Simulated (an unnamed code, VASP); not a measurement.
# BiTeBr: VASP beside the unnamed code

Wanted: the spread between two codes on one cell, functional and k mesh. The cell is taken from a series of VASP runs on this material, whose earlier steps may have relaxed, scaled or displaced it; both programs get it as it stands.

Program: the unnamed code. Level of theory: plane waves, with VASP 6.6.1 beside it; relaxation of cell and atoms at PBEsol. Results are calculated unless marked as measured.

## 1. The starting structure

The structure is trigonal, space group P3m1 (No. 156). Conventional cell: a = 4.264 Å, b = 4.264 Å, c = 6.527 Å, α = 90.00°, β = 90.00°, γ = 120.00°. Bi has 3 Te at 3.02 Å and 3 Br at 3.08 Å nearest. Te has 3 Bi at 3.02 Å nearest. Nearest to Br lie 3 Bi at 3.08 Å. Farther neighbours and most contacts between anions are not listed.

## 2. VASP: relaxation of cell and atoms, PBEsol

The relaxed volume is the usual yardstick between codes: its relative difference is about their pressure difference at one cell divided by the bulk modulus.

Lines of VASP's logs that name or quote its potential files are left out.

Contents of INCAR:

```
SYSTEM = BiTeBr
PREC = Accurate
ENCUT = 450
EDIFF = 1E-06
NELM = 100
ISMEAR = 0
SIGMA = 0.03
LREAL = .FALSE.
ALGO = Normal
GGA = PS
NBANDS = 20
LORBIT = 11
LWAVE = .FALSE.
LCHARG = .FALSE.
KPAR = 16
IBRION = 2
NSW = 50
ISIF = 3
EDIFFG = -0.006
LASPH = .TRUE.
```

Contents of POSCAR:

```
BiTeBr
1.0
    4.2644285346      0.0000000000      0.0000000000
   -2.1322142673      3.6931034436      0.0000000000
    0.0000000000      0.0000000000      6.5270240639
Bi Te Br
1 1 1
Direct
    0.0000000000      0.0000000000      0.0059503574
    0.3333333333      0.6666666667      0.2727240485
    0.6666666667      0.3333333333      0.7213255941
```

Contents of KPOINTS:

```
Automatic mesh
0
Gamma
6 6 4
0 0 0
```

The projector-augmented-wave data sets are Bi_d, Te and Br (PBE family, release 64).

Run with:

```bash
$ mpirun -np 16 vasp_std
```

Numbers of over 12 decimals in the logs are rounded to 6 here.

The program printed:

```text
[banner, memory and clock lines left out]
running   16 mpi-ranks, on    1 nodes
 distrk:  each k-point on    1 cores,   16 groups
 distr:  one band on    1 cores,    1 groups

 POSCAR found type information on POSCAR BiTeBr
 POSCAR found :  3 types and       3 ions
|                                                                             |
|           W    W    AA    RRRRR   N    N  II  N    N   GGGG   !!!           |
|           W    W   A  A   R    R  NN   N  II  NN   N  G    G  !!!           |
|           W    W  A    A  R    R  N N  N  II  N N  N  G       !!!           |
|           W WW W  AAAAAA  RRRRR   N  N N  II  N  N N  G  GGG   !            |
|           WW  WW  A    A  R   R   N   NN  II  N   NN  G    G                |
|           W    W  A    A  R    R  N    N  II  N    N   GGGG   !!!           |
|                                                                             |
|     For optimal performance we recommend to set                             |
|       NCORE = 2 up to number-of-cores-per-socket                            |
|     NCORE specifies how many cores store one orbital (NPAR=cpu/NCORE).      |
|     This setting can greatly improve the performance of VASP for DFT.       |
|     The default, NCORE=1 might be grossly inefficient on modern             |
|     multi-core architectures or massively parallel machines. Do your        |
|     Unfortunately you need to use the default for GW and RPA                |
|     calculations (for HF NCORE is supported but not extensively tested      |
|     yet).                                                                   |
|                                                                             |

|                                                                             |
|               ----> ADVICE to this user running VASP <----                  |
|                                                                             |
|     You enforced a specific xc type in the INCAR file but a different       |
|     [... a line on the potential file left out ...]
|     I HOPE YOU KNOW WHAT YOU ARE DOING!                                     |
|                                                                             |

 LDA part: xc-table for (Slater+PW92), standard interpolation
 POSCAR, INCAR and KPOINTS ok, starting setup
 FFT: planning ... GRIDC
 FFT: planning ... GRID_SOFT
 FFT: planning ... GRID
 WAVECAR not read
 entering main loop
       N       E                     dE             d eps       ncg     rms          rms(c)
DAV:   1     0.220028626748E+03    0.22003E+03   -0.11898E+04   960   0.118E+03
DAV:   2     0.981741799811E+01   -0.21021E+03   -0.20323E+03  1100   0.309E+02
DAV:   3    -0.106746612441E+02   -0.20492E+02   -0.20043E+02  1180   0.106E+02
DAV:   4    -0.113321850150E+02   -0.65752E+00   -0.65632E+00  1108   0.213E+01
DAV:   5    -0.113548157804E+02   -0.22631E-01   -0.22629E-01  1380   0.401E+00    0.558E+00
DAV:   6    -0.110897521672E+02    0.26506E+00   -0.81945E-01  1112   0.530E+00    0.383E+00
DAV:   7    -0.110871542132E+02    0.25980E-02   -0.20862E-01  1152   0.214E+00    0.131E+00
DAV:   8    -0.110860493470E+02    0.11049E-02   -0.15989E-02  1096   0.885E-01    0.488E-01
DAV:   9    -0.110863701329E+02   -0.32079E-03   -0.28378E-03  1132   0.363E-01    0.107E-01
DAV:  10    -0.110863625086E+02    0.76243E-05   -0.20445E-04  1328   0.846E-02    0.617E-02
DAV:  11    -0.110863858071E+02   -0.23298E-04   -0.71328E-05  1096   0.422E-02    0.208E-02
DAV:  12    -0.110863849705E+02    0.83657E-06   -0.49017E-06  1124   0.147E-02
   1 F= -.11086385E+02 E0= -.11086385E+02  d E =-.110864E+02
[... from here on, the cycles between the ionic steps are left out ...]
   2 F= -.11086390E+02 E0= -.11086390E+02  d E =-.472872E-05
   3 F= -.11086394E+02 E0= -.11086394E+02  d E =-.951926E-05
   4 F= -.11086358E+02 E0= -.11086358E+02  d E =0.264753E-04
   5 F= -.11086388E+02 E0= -.11086388E+02  d E =-.315078E-05
   6 F= -.11086392E+02 E0= -.11086392E+02  d E =-.668962E-05
   7 F= -.11086393E+02 E0= -.11086393E+02  d E =-.780607E-05
   8 F= -.11086393E+02 E0= -.11086393E+02  d E =-.851525E-05
   9 F= -.11086394E+02 E0= -.11086394E+02  d E =-.858035E-05
 curvature:  -0.05 expect dE=-0.943E-06 dE for cont linesearch -0.150E-06
 ZBRENT: accuracy reached
 trial: gam= 0.00000 g(F)=  0.499E-05 g(S)=  0.141E-04 ort =-0.405E-05 (trialstep = 0.460E+00)
 search vector abs. value=  0.191E-04
 bond charge predicted
       N       E                     dE             d eps       ncg     rms          rms(c)
DAV:   1    -0.110864277677E+02   -0.33931E-04   -0.99718E-04  1228   0.363E-01    0.307E-02
DAV:   2    -0.110864012691E+02    0.26499E-04   -0.63020E-05  1280   0.930E-02    0.124E-02
DAV:   3    -0.110863960650E+02    0.52041E-05   -0.23933E-05  1256   0.528E-02    0.406E-03
DAV:   4    -0.110863963088E+02   -0.24388E-06   -0.63922E-07   536   0.613E-03
  10 F= -.11086396E+02 E0= -.11086396E+02  d E =-.275799E-05
 trial-energy change:   -0.000003  1 .order   -0.000006   -0.000009   -0.000004
 step:   0.8017(harm=  0.8017)  dis= 0.00031  next Energy=   -11.086401 (dE=-0.765E-05)
 reached required accuracy - stopping structural energy minimisation
```

Parts of OUTCAR (step 2):

```text
ion  position               nearest neighbor table
   1  0.000  0.000  0.006-   2 3.02   2 3.02   2 3.02   3 3.08   3 3.08   3 3.08
   2  0.333  0.667  0.273-   1 3.02   1 3.02   1 3.02
   3  0.667  0.333  0.721-   1 3.08   1 3.08   1 3.08

  LATTYP: Found a hexagonal cell.
 ALAT       =     4.2644285346
 C/A-ratio  =     1.5305741463

 Subroutine GETGRP returns: Found  6 space group operations
 (whereof  6 operations were pure point group operations)

The static configuration has the point symmetry C_3v.

 Found     24 irreducible k-points:

   k-points           NKPTS =     24   k-points in BZ     NKDIM =     24   number of bands    NBANDS=     20

   dimension x,y,z NGX =    30 NGY =   30 NGZ =   48
   dimension x,y,z NGXF=    60 NGYF=   60 NGZF=   96

   ENCUT  =  450.0 eV  33.07 Ry    5.75 a.u.   7.38  7.38 11.29*2*pi/ulx,y,z

   NELECT =      28.0000    total number of electrons

 k-points in reciprocal lattice and weights: Automatic mesh
   0.00000000  0.00000000  0.00000000       0.007
   0.16666667  0.00000000  0.00000000       0.042
   0.33333333 -0.00000000  0.00000000       0.042
   0.50000000 -0.00000000  0.00000000       0.021
   0.16666667  0.16666667  0.00000000       0.042
   0.33333333  0.16666667  0.00000000       0.083
   0.33333333  0.33333333  0.00000000       0.014
   0.00000000  0.00000000  0.25000000       0.014
   0.16666667  0.00000000  0.25000000       0.042
[...]
0.33333333  0.16666667  0.50000000       0.083
   0.33333333  0.33333333  0.50000000       0.014

 average (electrostatic) potential at core
       1-106.8175       2 -89.8122       3 -61.4256

 E-fermi :   3.8223

 k-point     1 :       0.0000    0.0000    0.0000
  band No.  band energies     occupation
    ...
     10       1.7169      2.00000
     11       1.7169      2.00000
     12       2.8054      2.00000
     13       3.0035      2.00000
     14       3.0035      2.00000
     15       5.2727      0.00000
     16       6.0605      0.00000
     17       6.0605      0.00000
     18      10.0131      0.00000
     19      10.7019      0.00000
    ...

 k-point     2 :       0.1667    0.0000    0.0000
  band No.  band energies     occupation
    ...
     10       1.2529      2.00000
     11       1.4146      2.00000
     12       2.8030      2.00000
     13       2.9246      2.00000
     14       3.3158      2.00000
     15       5.4297      0.00000
     16       6.2492      0.00000
     17       6.3039      0.00000
     18       9.5362      0.00000
     19      10.5267      0.00000
    ...

 k-point     3 :       0.3333   -0.0000    0.0000
  band No.  band energies     occupation
    ...
     10       0.4572      2.00000
     11       0.9328      2.00000
     12       2.0249      2.00000
     13       2.7596      2.00000
     14       3.1786      2.00000
     15       5.4733      0.00000
     16       6.5216      0.00000
     17       7.2260      0.00000
     18       8.5487      0.00000
     19      11.1164      0.00000
    ...

  Total       -0.0073297     -0.0073297     -0.0027025      0.0000000      0.0000000      0.0000000
  in kB       -0.1141667     -0.1141667     -0.0420934      0.0000000      0.0000000      0.0000000
  external PRESSURE =      -0.0901422 kB  Pullay stress =       0.0000000 kB

  energy-cutoff  :      450.00
  volume of cell :      102.86
      direct lattice vectors                 reciprocal lattice vectors
     4.264375763 -0.000000000 -0.000000000     0.234500911  0.135389164  0.000000000
    -2.132187881  3.693057742  0.000000000     0.000000000  0.270778328  0.000000000
     0.000000000  0.000000000  6.531519823    -0.000000000 -0.000000000  0.153103723

 POSITION                                       TOTAL-FORCE (eV/Angst)
 -----------------------------------------------------------------------------------
     -0.00000      0.00000      0.03957         0.000000     -0.000000     -0.005200
     -0.00000      2.46204      1.78002         0.000000      0.000000      0.000189
      2.13219      1.23102      4.71193        -0.000000     -0.000000      0.005011
 -----------------------------------------------------------------------------------
    total drift:                               -0.000000     -0.000000      0.000668

  FREE ENERGIE OF THE ION-ELECTRON SYSTEM (eV)
  ---------------------------------------------------
  free  energy   TOTEN  =       -11.0863963088 eV

  energy  without entropy=      -11.0863963088  energy(sigma->0) =      -11.08639631

 reached required accuracy - stopping structural energy minimisation

 total charge
# of ion       s       p       d       tot
------------------------------------------
    1        1.612   1.082   9.954  12.648
    2        1.403   1.922   0.023   3.348
    3        1.614   3.184   0.013   4.811
--------------------------------------------------
tot          4.629   6.187   9.990  20.806

[... 3 further parts left out ...]
```

CONTCAR:

```
BiTeBr
   1.00000000000000
     4.2643757628105909   -0.0000000000000000   -0.0000000000000000
    -2.1321878814052955    3.6930577418897674    0.0000000000000000
     0.0000000000000000    0.0000000000000000    6.5315198230638245
  Bi              Te              Br
     1     1     1
Direct
     0.0000000000000000    0.0000000000000000    0.0060582675418438
     0.3333333332999970    0.6666666667000030    0.2725279316054492
     0.6666666667000030    0.3333333332999970    0.7214138008527141
```

The run keeps the 6 symmetry operations of its start, so it cannot find a distortion of lower symmetry.

[end of part 1 of 2]

[Lines on the potential files, build, host, timing and source positions are cut from VASP's logs without a mark.]

[Logs are printed without paths, hosts, clocks, repeated set-up lines and the standing remarks that a program may print on its own settings, such as how far it seeks lower states.]

[Hosts, paths, dates, database ids (printed as entryN), source tags and the programs' standing remarks are cut or masked in the printed files.]
